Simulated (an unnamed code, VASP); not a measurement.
**ZnSe (Stilleite) in two plane-wave programs**

One calculation is typed for both programs; each brings its own data sets. How far apart do they land? The cell is taken from a series of runs on this material, whose earlier steps may have relaxed, scaled, displaced or heated it; both programs get it as it stands.

Method: plane waves, with VASP 6.6.1 beside it; PBE, in the unnamed code.

## 1. The starting structure

Symmetry: I-4m2, No. 119, tetragonal system. The conventional cell has a = 4.025 Å, b = 4.025 Å, c = 5.847 Å, α = 90.00°, β = 90.00°, γ = 90.00°. Nearest to Zn lie 4 Se at 2.49 Å. Nearest to Se lie 4 Zn at 2.49 Å. Farther neighbours and most contacts between anions are not listed.

## 2. The unnamed code: zone-centre phonons, PBE

The unnamed code runs on its PAW soft_1 files.

Second derivatives magnify differences that forces hide, and they need a tight electronic threshold.

Input file input.yaml:

```yaml
crystal:
  lattice:
    - [0.0, 2.8461749739, 2.9236407834]
    - [2.8461749739, 0.0, 2.9236407834]
    - [2.8461749739, 2.8461749739, 0.0]
  atoms:
    - { symbol: Zn, position: [0.0, 0.0, 0.0] }
    - { symbol: Se, position: [0.75, 0.75, 0.75] }
kpoints:
  mp_grid: { grid: [12, 12, 12] }
hamiltonian:
  xc: pbe
  pseudopotentials: { kind: paw, paw: { folder: soft_1 } }
scf:
  occupations: { method: fixed }
output:
  eigenvalues: true
phonons:
  method: dfpt
  dielectric: true
  rigid_motions: translations
```

Started as:

```sh
$ dft run input.yaml --threads 4 --pin off --max-ram 10240MiB --backend cpu --events-out ev --progress --plain --runs-dir out
```

Numbers of over 12 decimals in the logs are rounded to 6 here.

Output:

```text
Engine: dft, aarch64-unknown-linux-gnu
Pseudopotentials: kind: paw
Pseudopotential: Zn, paw, valence charge 12, recommended cutoff 420 eV (normal), soft_1/Zn.paw
Pseudopotential: Se, paw, valence charge 16, recommended cutoff 420 eV (normal), soft_1/Se.paw
Functional definition: PBE
  parameter kappa = 0.804
  parameter beta = 0.066725
  exchange = pbe_x(kappa = kappa, mu = beta*pi^2/3)
  correlation = pbe_c(beta = beta)
Crystal: 2 atoms, lattice volume = 47.367 Å³
Basis set: ecut = 420 eV, 909 PW (Γ), exchange–correlation on 60×60×60 points (8 copies of the dense FFT grid, shifted against one another)
Bands: 18, of which v1, the nominal top of the filled ones, is band 14 counted from 1 (13 counted from 0)
Symmetry: 8 space group operations
k-points: 868 of 1728 (irreducible under 1 space group operation, time reversal used)
Non-local potential: Zn, projectors of the file, l = 0: 2, l = 1: 2, l = 2: 3, l = 3: 1
Non-local potential: Se, projectors of the file, l = 0: 2, l = 1: 2, l = 2: 3, l = 3: 1
PAW form: soft (Blöchl's): semilocal exchange-correlation on the pseudo side does not see the compensation charge
PAW one-centre angular grid: Zn, 590 points (default); XC on 64 Gauss nodes
PAW one-centre angular grid: Se, 590 points (default); XC on 64 Gauss nodes
Initial density: superposition of atomic densities (chi_scale 0.1, normalization cell, long waves kept (reshape's long-wave potential 0.00 eV rms))
Initial wavefunctions: pseudopotential atomic-orbital guess
Functional: x = pbe(κ = 0.804, μ = 0.219515), c = pbe(β = 0.066725)
SCF iter   1: F=—  HF=-8789.891483 eV  |F-HF|=—  |Δ(HF+E_count)|=         —  Δρ=6.10e-2  dr2=1.09e0  ethr=3.10e-3  ⟨swp⟩=4.3  Hψ=75213  notcnv=0  defer=1441
preconditioner: auto → none  [insulator: Δε(μ)=0.930 eV  Ē_g=12.604 eV  n_scr=14 (ndim 8)  ℏωp=22.9 eV  f_vac=0.073  ε∞_Penn≈4.3]
SCF iter   2: F=—  HF=-8789.640540 eV  |F-HF|=—  |Δ(HF+E_count)|=   2.51e-1  Δρ=2.51e-2  dr2=2.04e-1  ethr=3.10e-3  ⟨swp⟩=3.0  Hψ=34476  notcnv=0  defer=1689
SCF iter   3: F=—  HF=-8789.551039 eV  |F-HF|=—  |Δ(HF+E_count)|=   8.95e-2  Δρ=1.21e-2  dr2=3.64e-2  ethr=7.30e-4  ⟨swp⟩=2.0  Hψ=31333  notcnv=0  defer=1684
SCF iter   4: F=—  HF=-8789.545535 eV  |F-HF|=—  |Δ(HF+E_count)|=   5.50e-3  Δρ=2.77e-3  dr2=2.12e-3  ethr=1.30e-4  ⟨swp⟩=2.0  Hψ=31307  notcnv=0  defer=1678
SCF iter   5: F=—  HF=-8789.545759 eV  |F-HF|=—  |Δ(HF+E_count)|=   2.24e-4  Δρ=1.02e-3  dr2=3.21e-4  ethr=7.58e-6  ⟨swp⟩=2.0  Hψ=25178  notcnv=0  defer=1734
SCF iter   6: F=—  HF=-8789.545852 eV  |F-HF|=—  |Δ(HF+E_count)|=   9.32e-5  Δρ=6.91e-5  dr2=1.81e-6  ethr=1.15e-6  ⟨swp⟩=2.6  Hψ=27289  notcnv=0  defer=1735
SCF iter   7: F=—  HF=-8789.545852 eV  |F-HF|=—  |Δ(HF+E_count)|=   1.13e-7  Δρ=3.05e-5  dr2=3.58e-7  ethr=6.45e-9  ⟨swp⟩=2.0  Hψ=27776  notcnv=0  defer=20
SCF iter   8: F=—  HF=-8789.545852 eV  |F-HF|=—  |Δ(HF+E_count)|=   7.39e-8  Δρ=9.39e-6  dr2=2.22e-8  ethr=1.28e-9  ⟨swp⟩=2.0  Hψ=22568  notcnv=0  defer=23
SCF iter   9: F=—  HF=-8789.545852 eV  |F-HF|=—  |Δ(HF+E_count)|=   1.93e-9  Δρ=8.79e-7  dr2=2.19e-10  ethr=7.92e-11  ⟨swp⟩=2.0  Hψ=21785  notcnv=0  defer=20
SCF iter  10: F=-8789.545852 eV  HF=-8789.545852 eV  |F-HF|=1.82e-12  |Δ(HF+E_count)|=  6.91e-11  Δρ=5.84e-8  dr2=1.25e-12  ethr=1.00e-12  ⟨swp⟩=8.4  Hψ=96554  notcnv=0
SCF 1 converged in 10 iterations: F = -8789.545852 eV  dr2 = 1.25e-12
  greatest PAW one-centre occupation: 1.000 electrons in one spin orbital (limit 2), on the Se atom at site 1 (counted from 0), in its partial waves of l = 2
NSCF: frozen V_eff on 3 k-points
DFPT response loops at Γ: preconditioner auto → none (the input reference at scf.mixing.eps_inf says where Resta's filter doesn't serve); β = 0.50; Broyden in place of MSR1
── the response to a field inside a basis, on 14×14×14 k-points: an SCF that follows is theirs, and a resumed run solves both again ──
Bands: 15, of which v1, the nominal top of the filled ones, is band 14 counted from 1 (13 counted from 0)
k-points: 735
Initial density: handed on by an earlier stage of this run
Initial wavefunctions: pseudopotential atomic-orbital guess (no wavefunctions were taken with the density)
Eigensolver: Dense (735 Hₖ)
SCF iter   1: F=—  HF=-8789.545140 eV  |F-HF|=—  |Δ(HF+E_count)|=         —  Δρ=2.41e-4  dr2=9.80e-6  ethr=1.00e-1
preconditioner: auto → none  [insulator: Δε(μ)=1.168 eV  Ē_g=9.297 eV  n_scr=14 (ndim 8)  ℏωp=22.9 eV  f_vac=0.130  ε∞_Penn≈7.1]
SCF iter   2: F=—  HF=-8789.545138 eV  |F-HF|=—  |Δ(HF+E_count)|=   1.89e-6  Δρ=2.74e-4  dr2=1.52e-5  ethr=3.50e-8
SCF iter   3: F=—  HF=-8789.545146 eV  |F-HF|=—  |Δ(HF+E_count)|=   8.04e-6  Δρ=2.44e-4  dr2=1.65e-5  ethr=3.50e-8
SCF iter   4: F=-8789.545138 eV  HF=-8789.545138 eV  |F-HF|=2.15e-8  |Δ(HF+E_count)|=   8.21e-6  Δρ=1.37e-5  dr2=4.60e-8  ethr=3.50e-8
SCF 1 converged in 4 iterations: F = -8789.545138 eV  dr2 = 4.60e-8
DFPT response loops at Γ: mixed as the last ones told, above
WARN: field response: ε∞ stands inside a basis, on 14×14×14 points; the force constants stand on the 12×12×12 k-mesh, whose period is 11.77 times the interband length at k = (0.0000, 0.0000, 0.0000), direct gap 1.092 eV, under 14: take them and everything formed from them as unconverged, and compare with a denser kpoints.mp_grid
SCF converged after 10 iterations
Free energy (F): -8789.545852 eV
Harris-Foulkes:  -8789.545852 eV  (|F-HF|=1.82e-12)
Internal energy: -8789.545852 eV  (E = F + TS)
E sigma→0 (E₀):  -8789.545852 eV
Fermi energy:    6.047715 eV
--- Per-component energies (eV) ---
  E_band       = -399.894546
  E_kinetic    = 257.206216
  E_local      = -4899.183930  (includes V_loc(G=0)·N_el)
  E_nonlocal   = 466.311705
  E_hartree    = 2262.743085
  E_xc         = -163.035268
  E_vxc        = -140.723918  (∫ρ·V_xc dr)
  E_paw        = -4028.332054  (= ΣΔE_a)
  E_vpaw       = -608.990192  (= ΣTr[D̂ρ^β])
  E_aug_tail   = -0.000605  (compensation charges beyond the density's cutoff)
  E_ewald      = -2685.255001
  E_smearing   = -0.000000  (= −TS)
  E_closure    = 0.000000  (closes the sum)
  Σ components = -8789.545852   (vs F -8789.545852, Δ=0.00e0)
--- Band table (eV; the first three rows and the last of 868) ---
  k-point 0: bands = [... 10 lower, -0.0538, 5.9471, 6.0477, 6.0477, 7.1393, 11.8339, 11.8339, 11.8466]
  k-point 1: bands = [... 10 lower, -0.0548, 5.2720, 5.9135, 5.9855, 7.7582, 11.7497, 11.9515, 11.9623]
  k-point 2: bands = [... 10 lower, -0.0563, 4.1575, 5.7344, 5.8257, 8.4220, 11.8255, 12.2253, 12.2315]
  k-point 867: bands = [... 10 lower, 0.0890, 1.0410, 5.1279, 5.2797, 8.4790, 12.3205, 12.5126, 14.4672]
--- Phonons (Γ-DFPT): 4 representative perturbations + reference, on 868 of 1728 k-points (Σ response iterations 12) ---
  k mesh reduced under 1 symmetry operation, with k and −k counted as one. Each operation leaves every solved perturbation unchanged. A smaller set is not considered because the run solves the response to a homogeneous field
  ASR residual: 4.745e-5 → 0.000e0 eV/Å²; symmetrization residual: 4.472e-6 eV/Å²
  ASR residual per site (eV/Å²): 2.41e-6 4.74e-5
  Γ frequencies (cm⁻¹): 0.00 0.00 0.00 192.07 192.07 193.32
  ε∞ (high-frequency dielectric tensor):
        7.364189     0.000000     0.000000
        0.000000     7.364189     0.000000
        0.000000     0.000000     7.451637
  ε⁰ (static dielectric tensor: ions relaxed, cell fixed):
       10.775756     0.000000     0.000000
        0.000000    10.775756     0.000000
        0.000000     0.000000    11.111249
  ε⁰ − ε∞ (ionic part):
        3.411566    -0.000000     0.000000
       -0.000000     3.411566    -0.000000
        0.000000    -0.000000     3.659612
  softest optical mode at Γ: 192.07 cm⁻¹; the repairs (sum rule, projections) moved no ω² at Γ by more than (0.52 cm⁻¹)²
  Born effective charges Z* (e; rows j = field, columns β = displacement):
    site 0:
         2.08168    0.00000    0.00000
         0.00000    2.08168   -0.00000
         0.00000    0.00000    2.17005
    site 1:
        -2.08168    0.00000   -0.00000
         0.00000   -2.08168    0.00000
         0.00000    0.00000   -2.17005
  Z* charge neutrality: 1.271e-3 e pre-enforcement
  solved inside a basis spanned on kpoints, on 14×14×14 k-points transformed towards the longest dipole: ε∞ is read to err by 2.0e-2, Z* by 1.8e-2 e (field_mesh: kpoints solves on kpoints); Z* is corrected for what the basis lacks
  optical modes at Γ without the LO–TO term, one row a degenerate level:
      ω (cm⁻¹)  modes    IR ((D/Å)²/amu)
        192.07      2             5.5902
        193.32      1             3.0374
  optical modes at Γ + LO–TO along q̂ = [1.0000, 0.0000, 0.0000]:
      ω (cm⁻¹)  modes    IR ((D/Å)²/amu)
        192.07      1             2.7951
        193.32      1             3.0374
        232.34      1             2.7951
  optical modes at Γ + LO–TO along q̂ = [0.0000, 1.0000, 0.0000]:
      ω (cm⁻¹)  modes    IR ((D/Å)²/amu)
        192.07      1             2.7951
        193.32      1             3.0374
        232.34      1             2.7951
  optical modes at Γ + LO–TO along q̂ = [0.0000, 0.0000, 1.0000]:
      ω (cm⁻¹)  modes    IR ((D/Å)²/amu)
        192.07      2             5.5902
        236.07      1             3.0374
```

Run time: 3 min. Hardware: 4 threads of Arm Neoverse V2, shared host; peak memory 3.4 GiB.

Reading the cycles: dr2 is the Hartree energy of the density residual (eV), the measure of convergence; HF is the Harris–Foulkes estimate of the energy, which meets the free energy F at convergence.

(Part 1 of 2 ends here.)

[Lines on the potential files, build, host, timing and source positions are cut from VASP's logs without a mark.]

[Logs are printed without paths, hosts, clocks, repeated set-up lines and the standing remarks that a program may print on its own settings, such as how far it seeks lower states.]

[Hosts, paths, dates, database ids (printed as entryN), source tags and the programs' standing remarks are cut or masked in the printed files.]

[VASP runs that did not converge can be left out without a line of their own.]
